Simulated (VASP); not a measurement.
**Band-edge properties of Rb2O**

Aim: the gap of Rb2O, the masses at its band edges and their response to strain. The start is a computed cell from the Materials Project.

Calculated with VASP 6.6.1; LDA; plane waves and PAW (Rb_sv, O), in the first sound run; inputs show where later runs differ.

## (1) The structure

Symmetry: R-3m, No. 166, trigonal system. The conventional cell has a = 4.325 Å, b = 4.325 Å, c = 17.817 Å, α = 90.00°, β = 90.00°, γ = 120.00°. Nearest to Rb lie 3 O at 2.80 Å. O has 6 Rb at 2.80 Å nearest. Farther neighbours and most contacts between anions are not listed.

As a file:

```
Rb O
1.0
     2.16249    1.24851    5.93899
    -2.16249    1.24851    5.93899
     0.00000   -2.49703    5.93899
Rb O
2 1
Direct
  0.26180 0.26180 0.26180
  0.73820 0.73820 0.73820
  0.00000 0.00000 0.00000
```

## (2) Relaxation of the atoms

The cell is kept as given; the atoms are relaxed first, so that no residual force shifts the band edges.

The input, INCAR:

```
SYSTEM = Rb2O
PREC = Accurate
ENCUT = 520
EDIFF = 1E-06
NELM = 100
ISMEAR = 0
SIGMA = 0.02
LREAL = .FALSE.
ALGO = Normal
GGA = CA
NBANDS = 18
LORBIT = 11
LWAVE = .FALSE.
LCHARG = .FALSE.
KPAR = 4
IBRION = 2
NSW = 40
ISIF = 2
EDIFFG = -0.005
```

The input, POSCAR:

```
Rb2O
1.0
    2.1624879810      1.2485130180      5.9389880000
   -2.1624879810      1.2485130180      5.9389880000
    0.0000000000     -2.4970260360      5.9389880000
Rb O
2 1
Direct
    0.2618010000      0.2618010000      0.2618010000
    0.7381990000      0.7381990000      0.7381990000
    0.0000000000      0.0000000000      0.0000000000
```

The input, KPOINTS:

```
Automatic mesh
0
Gamma
8 8 8
0 0 0
```

The projector-augmented-wave data sets are Rb_sv and O (LDA family, release 64).

The run is started by

```
$ mpirun -np 4 vasp_std
```

The program printed:

```text
[banner, memory and clock lines left out]
running    4 mpi-ranks, on    1 nodes
 distrk:  each k-point on    1 cores,    4 groups
 distr:  one band on    1 cores,    1 groups

 POSCAR found type information on POSCAR RbO
 POSCAR found :  2 types and       3 ions
 LDA part: xc-table for (Slater(with rela. corr.)+CA(PZ))
 , standard interpolation
 POSCAR, INCAR and KPOINTS ok, starting setup
 FFT: planning ... GRIDC
 FFT: planning ... GRID_SOFT
 FFT: planning ... GRID
 WAVECAR not read
 entering main loop
       N       E                     dE             d eps       ncg     rms          rms(c)
DAV:   1     0.132318512548E+03    0.13232E+03   -0.10784E+04  2340   0.115E+03
DAV:   2    -0.728924017272E+01   -0.13961E+03   -0.13560E+03  3270   0.232E+02
DAV:   3    -0.162541816399E+02   -0.89649E+01   -0.89474E+01  3260   0.583E+01
DAV:   4    -0.164007188256E+02   -0.14654E+00   -0.14646E+00  3358   0.644E+00
DAV:   5    -0.164029599969E+02   -0.22412E-02   -0.22411E-02  3080   0.730E-01    0.110E+01
DAV:   6    -0.115314882615E+02    0.48715E+01   -0.35250E+01  2456   0.256E+01    0.844E+00
DAV:   7    -0.110843148877E+02    0.44717E+00   -0.34033E+00  2580   0.889E+00    0.317E+00
DAV:   8    -0.108230418902E+02    0.26127E+00   -0.14155E+00  2962   0.503E+00    0.140E+00
DAV:   9    -0.108022846228E+02    0.20757E-01   -0.48457E-01  2536   0.218E+00    0.565E-01
DAV:  10    -0.108055680265E+02   -0.32834E-02   -0.19241E-01  2620   0.135E+00    0.497E-01
DAV:  11    -0.108022210990E+02    0.33469E-02   -0.15054E-01  2510   0.106E+00    0.343E-01
DAV:  12    -0.107990239495E+02    0.31971E-02   -0.14123E-02  2540   0.429E-01    0.119E-01
DAV:  13    -0.107988354523E+02    0.18850E-03   -0.57181E-03  2556   0.238E-01    0.562E-02
DAV:  14    -0.107988004169E+02    0.35035E-04   -0.14390E-03  2548   0.130E-01    0.289E-02
DAV:  15    -0.107987805884E+02    0.19828E-04   -0.95205E-05  2632   0.342E-02    0.766E-03
DAV:  16    -0.107987794265E+02    0.11619E-05   -0.13239E-05  2612   0.128E-02    0.304E-03
DAV:  17    -0.107987794601E+02   -0.33564E-07   -0.51488E-07  1516   0.442E-03
   1 F= -.10798779E+02 E0= -.10798779E+02  d E =-.107988E+02
 curvature:   0.00 expect dE= 0.000E+00 dE for cont linesearch  0.000E+00
 trial: gam= 0.00000 g(F)=  0.887E-02 g(S)=  0.000E+00 ort = 0.000E+00 (trialstep = 0.100E+01)
 search vector abs. value=  0.887E-02
 bond charge predicted
       N       E                     dE             d eps       ncg     rms          rms(c)
DAV:   1    -0.108052957305E+02   -0.65163E-02   -0.71563E-01  2340   0.480E+00    0.153E-01
DAV:   2    -0.108069772843E+02   -0.16816E-02   -0.21167E-02  2664   0.917E-01    0.106E-01
DAV:   3    -0.108069742694E+02    0.30149E-05   -0.12442E-03  3578   0.176E-01    0.531E-02
DAV:   4    -0.108069559818E+02    0.18288E-04   -0.94445E-05  2828   0.557E-02    0.364E-02
DAV:   5    -0.108069501341E+02    0.58477E-05   -0.42834E-05  2550   0.410E-02    0.924E-03
DAV:   6    -0.108069505377E+02   -0.40354E-06   -0.43043E-06  2746   0.121E-02
   2 F= -.10806951E+02 E0= -.10806951E+02  d E =-.817108E-02
[...]
3 F= -.10823251E+02 E0= -.10823251E+02  d E =-.244719E-01
[...]
4 F= -.10819195E+02 E0= -.10819195E+02  d E =-.204153E-01
 curvature:   3.20 expect dE= 0.800E-02 dE for cont linesearch  0.800E-02
 ZBRENT: bracketing found
 ZBRENT: interpolating
 opt :   6.5102  next Energy=   -10.827499 (dE=-0.287E-01)
 bond charge predicted
       N       E                     dE             d eps       ncg     rms          rms(c)
DAV:   1    -0.108073830209E+02    0.11811E-01   -0.86966E+00  2340   0.168E+01    0.541E-01
DAV:   2    -0.108278435747E+02   -0.20461E-01   -0.26130E-01  2650   0.323E+00    0.407E-01
DAV:   3    -0.108277228676E+02    0.12071E-03   -0.14035E-02  3616   0.606E-01    0.212E-01
DAV:   4    -0.108275217311E+02    0.20114E-03   -0.12768E-03  2728   0.210E-01    0.137E-01
DAV:   5    -0.108274689042E+02    0.52827E-04   -0.53068E-04  2592   0.140E-01    0.313E-02
DAV:   6    -0.108274721895E+02   -0.32854E-05   -0.48011E-05  3566   0.397E-02    0.970E-03
DAV:   7    -0.108274702397E+02    0.19498E-05   -0.85395E-06  2544   0.213E-02    0.192E-03
DAV:   8    -0.108274703170E+02   -0.77276E-07   -0.11537E-06  1410   0.689E-03
   5 F= -.10827470E+02 E0= -.10827470E+02  d E =-.286909E-01
 curvature:  -1.70 expect dE=-0.129E-06 dE for cont linesearch -0.129E-06
 trial: gam= 0.00000 g(F)=  0.759E-07 g(S)=  0.000E+00 ort =-0.259E-04 (trialstep = 0.210E+01)
 search vector abs. value=  0.760E-07
 reached required accuracy - stopping structural energy minimisation
```

The job ended after 73 s (4 MPI ranks of Intel Xeon 6975P-C (Granite Rapids), shared host; peak memory 1.3 GiB).

Lines that name or quote the potential files are left out of all logs, and their timing lines are given in words.

OUTCAR, selected parts (step 2):

```text
ion  position               nearest neighbor table
   1  0.262  0.262  0.262-   3 2.80   3 2.80   3 2.80   2 3.57   2 3.57   2 3.57   2 4.21   2 4.21
                             2 4.21   2 5.61   2 5.61   2 5.61
   2  0.738  0.738  0.738-   3 2.80   3 2.80   3 2.80   1 3.57   1 3.57   1 3.57   1 4.21   1 4.21
                             1 4.21   1 5.61   1 5.61   1 5.61
   3  0.000  0.000  0.000-   2 2.80   2 2.80   1 2.80   1 2.80   2 2.80   1 2.80

  LATTYP: Found a trigonal (rhomboedric) cell.
 ALAT       =     6.4425707205
 COS(alpha) =     0.7746700028

 Subroutine GETGRP returns: Found 12 space group operations
 (whereof 12 operations were pure point group operations)

The static configuration has the point symmetry D_3d.

 Found     65 irreducible k-points:

   k-points           NKPTS =     65   k-points in BZ     NKDIM =     65   number of bands    NBANDS=     18

   dimension x,y,z NGX =    48 NGY =   48 NGZ =   48
   dimension x,y,z NGXF=    96 NGYF=   96 NGZF=   96

   ENCUT  =  520.0 eV  38.22 Ry    6.18 a.u.  11.98 11.98 11.98*2*pi/ulx,y,z

   NELECT =      24.0000    total number of electrons

 k-points in reciprocal lattice and weights: Automatic mesh
   0.00000000  0.00000000  0.00000000       0.002
   0.12500000 -0.00000000  0.00000000       0.012
   0.25000000 -0.00000000  0.00000000       0.012
   0.37500000 -0.00000000  0.00000000       0.012
   0.50000000 -0.00000000  0.00000000       0.006
   0.12500000  0.12500000  0.00000000       0.012
   0.25000000  0.12500000  0.00000000       0.023
   0.37500000  0.12500000  0.00000000       0.023
   0.50000000  0.12500000  0.00000000       0.023
[...]
-0.37500000  0.50000000  0.37500000       0.012
   0.50000000  0.50000000  0.50000000       0.002

 average (electrostatic) potential at core
       1 -37.3992       2 -37.3992       3 -73.2054

 E-fermi :   0.1036

 k-point     1 :       0.0000    0.0000    0.0000
  band No.  band energies     occupation
    ...
      8     -10.0538      2.00000
      9     -10.0538      2.00000
     10      -0.8101      2.00000
     11      -0.4619      2.00000
     12      -0.4619      2.00000
     13       0.3796      0.00000
     14       4.5579      0.00000
     15       5.5953      0.00000
     16       5.5953      0.00000
     17       6.8211      0.00000
    ...

 k-point     2 :       0.1250   -0.0000    0.0000
  band No.  band energies     occupation
    ...
      8     -10.0498      2.00000
      9     -10.0333      2.00000
     10      -0.7185      2.00000
     11      -0.5907      2.00000
     12      -0.4083      2.00000
     13       0.8002      0.00000
     14       4.4914      0.00000
     15       5.4265      0.00000
     16       5.6640      0.00000
     17       6.6242      0.00000
    ...

 k-point     3 :       0.2500   -0.0000    0.0000
  band No.  band energies     occupation
    ...
      8     -10.0472      2.00000
      9     -10.0450      2.00000
     10      -0.6588      2.00000
     11      -0.4256      2.00000
     12      -0.2818      2.00000
     13       1.5014      0.00000
     14       4.4438      0.00000
     15       4.8497      0.00000
     16       5.8988      0.00000
     17       6.0858      0.00000
    ...

  Total       -1.1884923     -1.1884923     -0.4582184      0.0000000     -0.0000000      0.0000000
  in kB      -19.7923090    -19.7923090     -7.6308445      0.0000000     -0.0000000      0.0000000
  external PRESSURE =     -15.7384875 kB  Pullay stress =       0.0000000 kB

  energy-cutoff  :      520.00
  volume of cell :       96.21
      direct lattice vectors                 reciprocal lattice vectors
     2.162487981  1.248513018  5.938988000     0.231215158  0.133492134  0.056126285
    -2.162487981  1.248513018  5.938988000    -0.231215158  0.133492134  0.056126285
     0.000000000 -2.497026036  5.938988000     0.000000000 -0.266984267  0.056126285

 POSITION                                       TOTAL-FORCE (eV/Angst)
 -----------------------------------------------------------------------------------
      0.00000      0.00000      4.75971        -0.000000      0.000000     -0.000887
      0.00000      0.00000     13.05726        -0.000000     -0.000000      0.000887
      0.00000     -0.00000      0.00000         0.000000     -0.000000      0.000000
 -----------------------------------------------------------------------------------
    total drift:                                0.000000     -0.000000     -0.000000

  FREE ENERGIE OF THE ION-ELECTRON SYSTEM (eV)
  ---------------------------------------------------
  free  energy   TOTEN  =       -10.8274703170 eV

  energy  without entropy=      -10.8274703170  energy(sigma->0) =      -10.82747032

 reached required accuracy - stopping structural energy minimisation

 total charge
# of ion       s       p       d       tot
------------------------------------------
    1        1.954   5.308   0.060   7.322
    2        1.954   5.308   0.060   7.322
    3        1.548   3.305   0.000   4.853
--------------------------------------------------
tot          5.457  13.921   0.119  19.497

[... 3 further parts left out ...]
```

The gap is read on the k-mesh alone, so it is an upper bound where the band edges lie off the mesh. The run keeps the 12 symmetry operations of its start, so it cannot find a distortion of lower symmetry.

Relaxation path:

| step | energy less that of the first step (eV) | largest force (eV/Å) |
| --- | --- | --- |
| 1 | 0.0000 | 0.3031 |
| 2 | -0.0082 | 0.2550 |
| 3 | -0.0245 | 0.1157 |
| 4 | -0.0204 | 0.1609 |
| 5 | -0.0287 | 0.0009 |

The atoms that moved most (Å):

| atom | dx | dy | dz | length |
| --- | --- | --- | --- | --- |
| Rb2 | 0.000 | 0.000 | -0.095 | 0.095 |
| Rb1 | 0.000 | 0.000 | 0.095 | 0.095 |

Final coordinates:

```xyz
3
Lattice="2.1625 1.2485 5.9390 -2.1625 1.2485 5.9390 0.0000 -2.4970 5.9390" Properties=species:S:1:pos:R:3 pbc="T T T"
Rb    0.0000    0.0000    4.7597
Rb    0.0000    0.0000   13.0573
O     0.0000    0.0000    0.0000
```

Numbers from this step:

| Item | Value |
| --- | --- |
| SCF cycles | 47 |
| electrons | 24 |
| bands | 18 |
| irreducible k-points | 65 |
| symmetry operations | 12 |
| free energy (TOTEN) | -10.83 eV |
| Fermi energy | 0.1036 eV |
| pressure | -1.574 GPa |
| metallic | no |
| valence top at k | 0.5, 0.5, 0 |
| conduction bottom at k | 0, 0, 0 |
| least direct gap at k | 0, 0, 0 |
| gap on the k-mesh | 0.3566 eV |
| least direct gap on the k-mesh | 0.8415 eV |

The relaxation ends 9.6 meV an atom lower, with a largest force of 8.9e-4 eV/Å.

[end of part 1 of 10]

[Lines on the potential files, build, host, timing and source positions are cut from VASP's logs without a mark.]

[Logs are printed without paths, hosts, clocks, repeated set-up lines and the standing remarks that a program may print on its own settings, such as how far it seeks lower states.]

[Hosts, paths, dates, database ids (printed as entryN), source tags and the programs' standing remarks are cut or masked in the printed files.]

[In band tables of VASP the shares of atoms and orbitals are scaled to a sum of 1 inside the atoms' spheres.]
